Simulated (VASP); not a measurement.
# CaMg (P-6m2) in VASP: a series of runs

Runs on CaMg. Level: PBEsol. Tasks: single point.

All numbers are computed with VASP 6.6.1; they aren't measurements. Logs are shortened: lines on timing, memory, paths and dates and some standing lists are left out, and cuts for length are marked.

**1. The cell of the first run**

The structure is hexagonal, space group P-6m2 (No. 187). The conventional cell has a = 3.704 Å, b = 3.704 Å, c = 5.678 Å, α = 90.00°, β = 90.00°, γ = 120.00°. Ca (site symmetry -6m2) has 6 Mg at 3.55 Å and 6 Ca at 3.70 Å within 4.7 Å. Within 4.7 Å of Mg (site symmetry -6m2) lie 6 Ca at 3.55 Å and 6 Mg at 3.70 Å.

**2. Single point, PBEsol**

Contents of INCAR:

```
  ALGO = Normal
  EDIFF = 1E-7
  ENCUT = 520
  GGA = PS
  ISIF = 2
  ISMEAR = 1
  LASPH = True
  LCHARG = True
  LELF = True
  LREAL = False
  LVHAR = True
  LWAVE = False
  NBANDS = 13
  NELM = 100
  PREC = Accurate
  SIGMA = 0.1
```

Contents of KPOINTS:

```
k-points
0
Gamma
  9 9 5
```

Contents of POSCAR:

```
CaMg
1.0
    3.7044393720      0.0000000000      0.0000000000
   -1.8522191810      3.2081383625      0.0000000000
    0.0000000000      0.0000000000      5.6779679373
Ca Mg
1 1
Direct
    0.0000000000      0.0000000000      0.5000000000
    0.6666666667      0.3333333333      0.0000000000
```

Potentials or basis: VASP PAW PBE potentials, release 64 (Ca_sv, Mg).

Launch:

```
> cat potpaw_PBE.64/Ca_sv/POTCAR potpaw_PBE.64/Mg/POTCAR > POTCAR
> mpirun -np 1 vasp_std > vasp.out
```

OUTCAR:

```text
EDIFF = 1E-7
   ENCUT = 520
   GGA = PS
   ISIF = 2
   ISMEAR = 1
   LASPH = True
   LREAL = False
   NELM = 100
   PREC = Accurate

 ion  position               nearest neighbor table
   1  0.000  0.000  0.500-
   2  0.667  0.333  0.000-

  LATTYP: Found a hexagonal cell.
 ALAT       =     3.7044393720
 C/A-ratio  =     1.5327468929

  Lattice vectors:

 A1 = (   3.7044393720,   0.0000000000,   0.0000000000)
 A2 = (  -1.8522191810,   3.2081383625,   0.0000000000)
 A3 = (   0.0000000000,   0.0000000000,   5.6779679373)

Analysis of symmetry for initial positions (statically):
=====================================================================
 Subroutine PRICEL returns:
 Original cell was already a primitive cell.

 Routine SETGRP: Setting up the symmetry group for a
 hexagonal supercell.

 Subroutine GETGRP returns: Found 12 space group operations
 (whereof 12 operations were pure point group operations)
 out of a pool of 24 trial point group operations.

The static configuration has the point symmetry D_3h.

Analysis of symmetry for dynamics (positions and initial velocities):
=====================================================================
 Subroutine PRICEL returns:
 Original cell was already a primitive cell.

 Routine SETGRP: Setting up the symmetry group for a
 hexagonal supercell.

 Subroutine GETGRP returns: Found 12 space group operations
 (whereof 12 operations were pure point group operations)
 out of a pool of 24 trial point group operations.

The dynamic configuration has the point symmetry D_3h.

 Subroutine INISYM returns: Found 12 space group operations
 (whereof 12 operations are pure point group operations),
 and found     1 'primitive' translations

----------------------------------------------------------------------------------------

                                     Primitive cell

  volume of cell :      67.4790

  direct lattice vectors                    reciprocal lattice vectors
     3.704439372  0.000000000  0.000000000     0.269946380  0.155853585  0.000000000
    -1.852219181  3.208138363  0.000000000     0.000000000  0.311707254  0.000000000
     0.000000000  0.000000000  5.677967937     0.000000000  0.000000000  0.176119346

  length of vectors
     3.704439372  3.704438911  5.677967937     0.311707215  0.311707254  0.176119346

  position of ions in fractional coordinates (direct lattice)
     0.000000000  0.000000000  0.500000000
     0.666666667  0.333333333  0.000000000

  ion indices of the primitive-cell ions
   primitive index   ion index
                 1           1
                 2           2

----------------------------------------------------------------------------------------

 KPOINTS: k-points

Automatic generation of k-mesh.
 Grid dimensions read from file:
 generate k-points for:    9    9    5

 Generating k-lattice:

  Cartesian coordinates                     Fractional coordinates (reciprocal lattice)
     0.029994042  0.017317065  0.000000000     0.111111111  0.000000000  0.000000000
     0.000000000  0.034634139  0.000000000     0.000000000  0.111111111  0.000000000
     0.000000000  0.000000000  0.035223869     0.000000000  0.000000000  0.200000000

  Length of vectors
     0.034634135  0.034634139  0.035223869

  Shift w.r.t. Gamma in fractional coordinates (k-lattice)
     0.000000000  0.000000000  0.000000000

 Subroutine IBZKPT returns following result:
 ===========================================

 Found     36 irreducible k-points:

 Following reciprocal coordinates:
            Coordinates               Weight
  0.000000  0.000000  0.000000      1.000000
  0.111111 -0.000000  0.000000      6.000000
  0.222222 -0.000000  0.000000      6.000000
  0.333333 -0.000000  0.000000      6.000000
  0.444444 -0.000000  0.000000      6.000000
  0.111111  0.111111  0.000000      6.000000
[... 16 lines left out ...]
  0.333333  0.222222  0.200000     24.000000
  0.333333  0.333333  0.200000      4.000000
 [... further k-points ...]
   k-points           NKPTS =     36   k-points in BZ     NKDIM =     36   number of bands    NBANDS=     13
   number of dos      NEDOS =    301   number of ions     NIONS =      2
   total plane-waves  NPLWV =  32928
   dimension x,y,z NGX =    28 NGY =   28 NGZ =   42
   dimension x,y,z NGXF=    56 NGYF=   56 NGZF=   84
   ions per type =               1   1
   NGX,Y,Z   is equivalent  to a cutoff of  12.57, 12.57, 12.30 a.u.
   NGXF,Y,Z  is equivalent  to a cutoff of  25.13, 25.13, 24.59 a.u.
 SYSTEM =  unknown system
   PREC   = accura    normal or accurate (medium, high low for compatibility)
   ISTART =      0    job   : 0-new  1-cont  2-samecut
   ICHARG =      2    charge: 1-file 2-atom 10-const
   ISPIN  =      1    spin polarized calculation?
   LNONCOLLINEAR =      F non collinear calculations
   LSORBIT =      F    spin-orbit coupling
   LASPH  =      T    aspherical Exc in radial PAW
   ENCUT  =  520.0 eV  38.22 Ry    6.18 a.u.   6.89  6.89 10.56*2*pi/ulx,y,z
   NELM   =    100;   NELMIN=  2; NELMDL= -5     # of ELM steps
   EDIFF  = 0.1E-06   stopping-criterion for ELM
   LREAL  =      F    real-space projection
   EDIFFG = 0.1E-05   stopping-criterion for IOM
   NSW    =      0    number of steps for IOM
   IBRION =     -1    ionic relax: 0-MD 1-quasi-New 2-CG
   NFREE  =      0    steps in history (QN), initial steepest desc. (CG)
   ISIF   =      2    stress and relaxation
   ISYM   =      2    0-nonsym 1-usesym 2-fastsym
   POTIM  = 0.5000    time-step for ionic-motion
   TEBEG  =    0.0;   TEEND  =   0.0 temperature during run
   PSTRESS=    0.0 pullay stress
   NELECT =      12.0000    total number of electrons
   NUPDOWN=      -1.0000    fix difference up-down
   EMIN   =  10.00;   EMAX   =-10.00  energy-range for DOS
   EFERMI =   0.00;   METHOD = LEGACY
   ISMEAR =     1;   SIGMA  =   0.10  broadening in eV -4-tet -1-fermi 0-gaus
   EFERMI_NEDOS =   21; number of points for ismear=-14 and -15
   IALGO  =     38    algorithm
   IMIX   =      4    mixing-type and parameters
     AMIX     =   0.40;   BMIX     =  1.00
     AMIX_MAG =   1.60;   BMIX_MAG =  1.00
  volume/ion in A,a.u.               =      33.74       227.69
  Fermi-wavevector in a.u.,A,eV,Ry     =   0.920617  1.739714 11.531427  0.847536
  Thomas-Fermi vector in A             =   2.045943
   LORBIT       =      0    0 simple, 1 ext, 2 COOP (PROOUT), +10 PAW based schemes
   GGA     = PS    functional components
   LHFCALC =     F    Hartree Fock is set to
   AEXX    =    0.0000 exact exchange contribution
   IVDW    =     0    specifies the selected vdW correction
   LEPSILON=     F    determine dielectric tensor
   LRPA    =     F    only Hartree local field effects (RPA)
 non-spin polarized calculation
 Methfessel and Paxton  Order N= 1 SIGMA  =   0.10
  energy-cutoff  :      520.00
  volume of cell :       67.48
 maximum number of plane-waves:      1838
 NGX is ok and might be reduce to    28
   NGX = 13   NGY = 13   NGZ = 21

 number of electron      12.0000001 magnetization

 Free energy of the ion-electron system (eV)
  ---------------------------------------------------
  ext. energy  EPLUGINS =         0.00000000
  ---------------------------------------------------
  free energy    TOTEN  =        -3.72123273 eV

  energy without entropy =       -3.72199888  energy(sigma->0) =       -3.72148811

 E-fermi :   1.8446     XC(G=0):  -7.9811

 val. band max:        1.8100567096   @ k =   0.3333   0.3333   0.2000
 cond. band min:       1.8630267302   @ k =   0.4444   0.1111   0.4000
 fundamental gap:      0.0529700206
 Fermi energy:         1.8445781774

 k-point     1 :       0.0000    0.0000    0.0000
  band No.  band energies     occupation
      1     -39.6665      2.00000
      2     -20.7449      2.00000
      3     -20.6581      2.00000
      4     -20.6581      2.00000
      5      -3.1688      2.00000
      6       1.1225      2.00000
      7       1.5549      2.00033
      8       4.4973      0.00000
      9       4.4973      0.00000
     10       5.7228      0.00000
     11       5.7228      0.00000
     12       6.3895      0.00000
     13      10.6745      0.00000

 k-point     2 :       0.1111   -0.0000    0.0000
  band No.  band energies     occupation
      1     -39.6642      2.00000
      2     -20.7416      2.00000
      3     -20.6807      2.00000
      4     -20.6634      2.00000
      5      -2.9766      2.00000
      6       1.3253      2.00000
      7       1.6212      2.00699
      8       4.2080      0.00000
      9       4.6567      0.00000
     10       5.6517      0.00000
     11       5.7041      0.00000
     12       6.3608      0.00000
     13       8.8881      0.00000

 k-point     3 :       0.2222   -0.0000    0.0000
  band No.  band energies     occupation
      1     -39.6585      2.00000
      2     -20.7372      2.00000
      3     -20.7333      2.00000
      4     -20.6766      2.00000
      5      -2.4119      2.00000
      6       1.8076      1.58042
      7       1.8737      0.52900
      8       3.5149     -0.00000
      9       5.1072      0.00000
     10       5.4801      0.00000
     11       5.6365      0.00000
     12       5.9873      0.00000
     13       7.2781      0.00000
[... 305 lines left out ...]
 k-point    23 :       0.3333    0.2222    0.2000
  band No.  band energies     occupation
      1     -39.6459      2.00000
      2     -20.8180      2.00000
      3     -20.7480      2.00000
      4     -20.7151      2.00000
      5       0.2966      2.00000
      6       1.6126      2.00499
      7       2.3062     -0.00000
      8       2.6624     -0.00000
      9       3.5050     -0.00000
     10       5.1361      0.00000
     11       5.4987      0.00000
     12       5.7578      0.00000
     13       6.9965      0.00000

 k-point    24 :       0.3333    0.3333    0.2000
  band No.  band energies     occupation
      1     -39.6447      2.00000
      2     -20.7905      2.00000
      3     -20.7892      2.00000
      4     -20.7135      2.00000
      5       1.1464      2.00000
      6       1.6383      2.01298
      7       1.8101      1.54748
      8       2.6358     -0.00000
      9       3.1241     -0.00000
     10       5.2435      0.00000
     11       5.4187      0.00000
     12       5.5953      0.00000
     13       6.6817      0.00000

 [... further k-points ...]
[... 5 lines left out ...]
  --------------------------------------------------------------------------------------
  -------------------------------------------------------------------------------------
  Total       -0.4527621     -0.4527620     -0.6885733     -0.0000001     -0.0000000      0.0000000
  in kB      -10.7500906    -10.7500890    -16.3490398     -0.0000017     -0.0000000      0.0000000
  external PRESSURE =     -12.6164065 kB  Pullay stress =       0.0000000 kB

 VOLUME and BASIS-vectors are now :
 -----------------------------------------------------------------------------
  energy-cutoff  :      520.00
  volume of cell :       67.48
      direct lattice vectors                 reciprocal lattice vectors
     3.704439372  0.000000000  0.000000000     0.269946380  0.155853585  0.000000000
    -1.852219181  3.208138363  0.000000000     0.000000000  0.311707254  0.000000000
     0.000000000  0.000000000  5.677967937     0.000000000  0.000000000  0.176119346

 POSITION                                       TOTAL-FORCE (eV/Angst)
 -----------------------------------------------------------------------------------
      0.00000      0.00000      2.83898        -0.000000      0.000000      0.000000
      1.85222      1.06938      0.00000         0.000000     -0.000000      0.000000
 -----------------------------------------------------------------------------------
    total drift:                               -0.000000     -0.000000      0.000000

  FREE ENERGIE OF THE ION-ELECTRON SYSTEM (eV)
  ---------------------------------------------------
  free  energy   TOTEN  =        -3.7212327281 eV

  energy  without entropy=       -3.7219988810  energy(sigma->0) =       -3.72148811
```

It took 28 s on 1 thread of Intel Xeon Platinum 8375C at 2.90GHz (Ice Lake), shared host; peak memory 0.19 GiB.

Results:

```
Free energy            : -3.7212 eV
Pressure               : -1.3 GPa
Band gap on the k mesh : zero (band 6 reaches 2.28 eV, above the bottom of band 7 at 1.55 eV)
```

Stress tensor (GPa, compression positive):
```
-1.08  0.00  0.00
 0.00 -1.08  0.00
 0.00  0.00 -1.63
```

Caveat: the PAW data sets were made with another functional, which shifts forces and pressure a little.

[end of part 1 of 2]
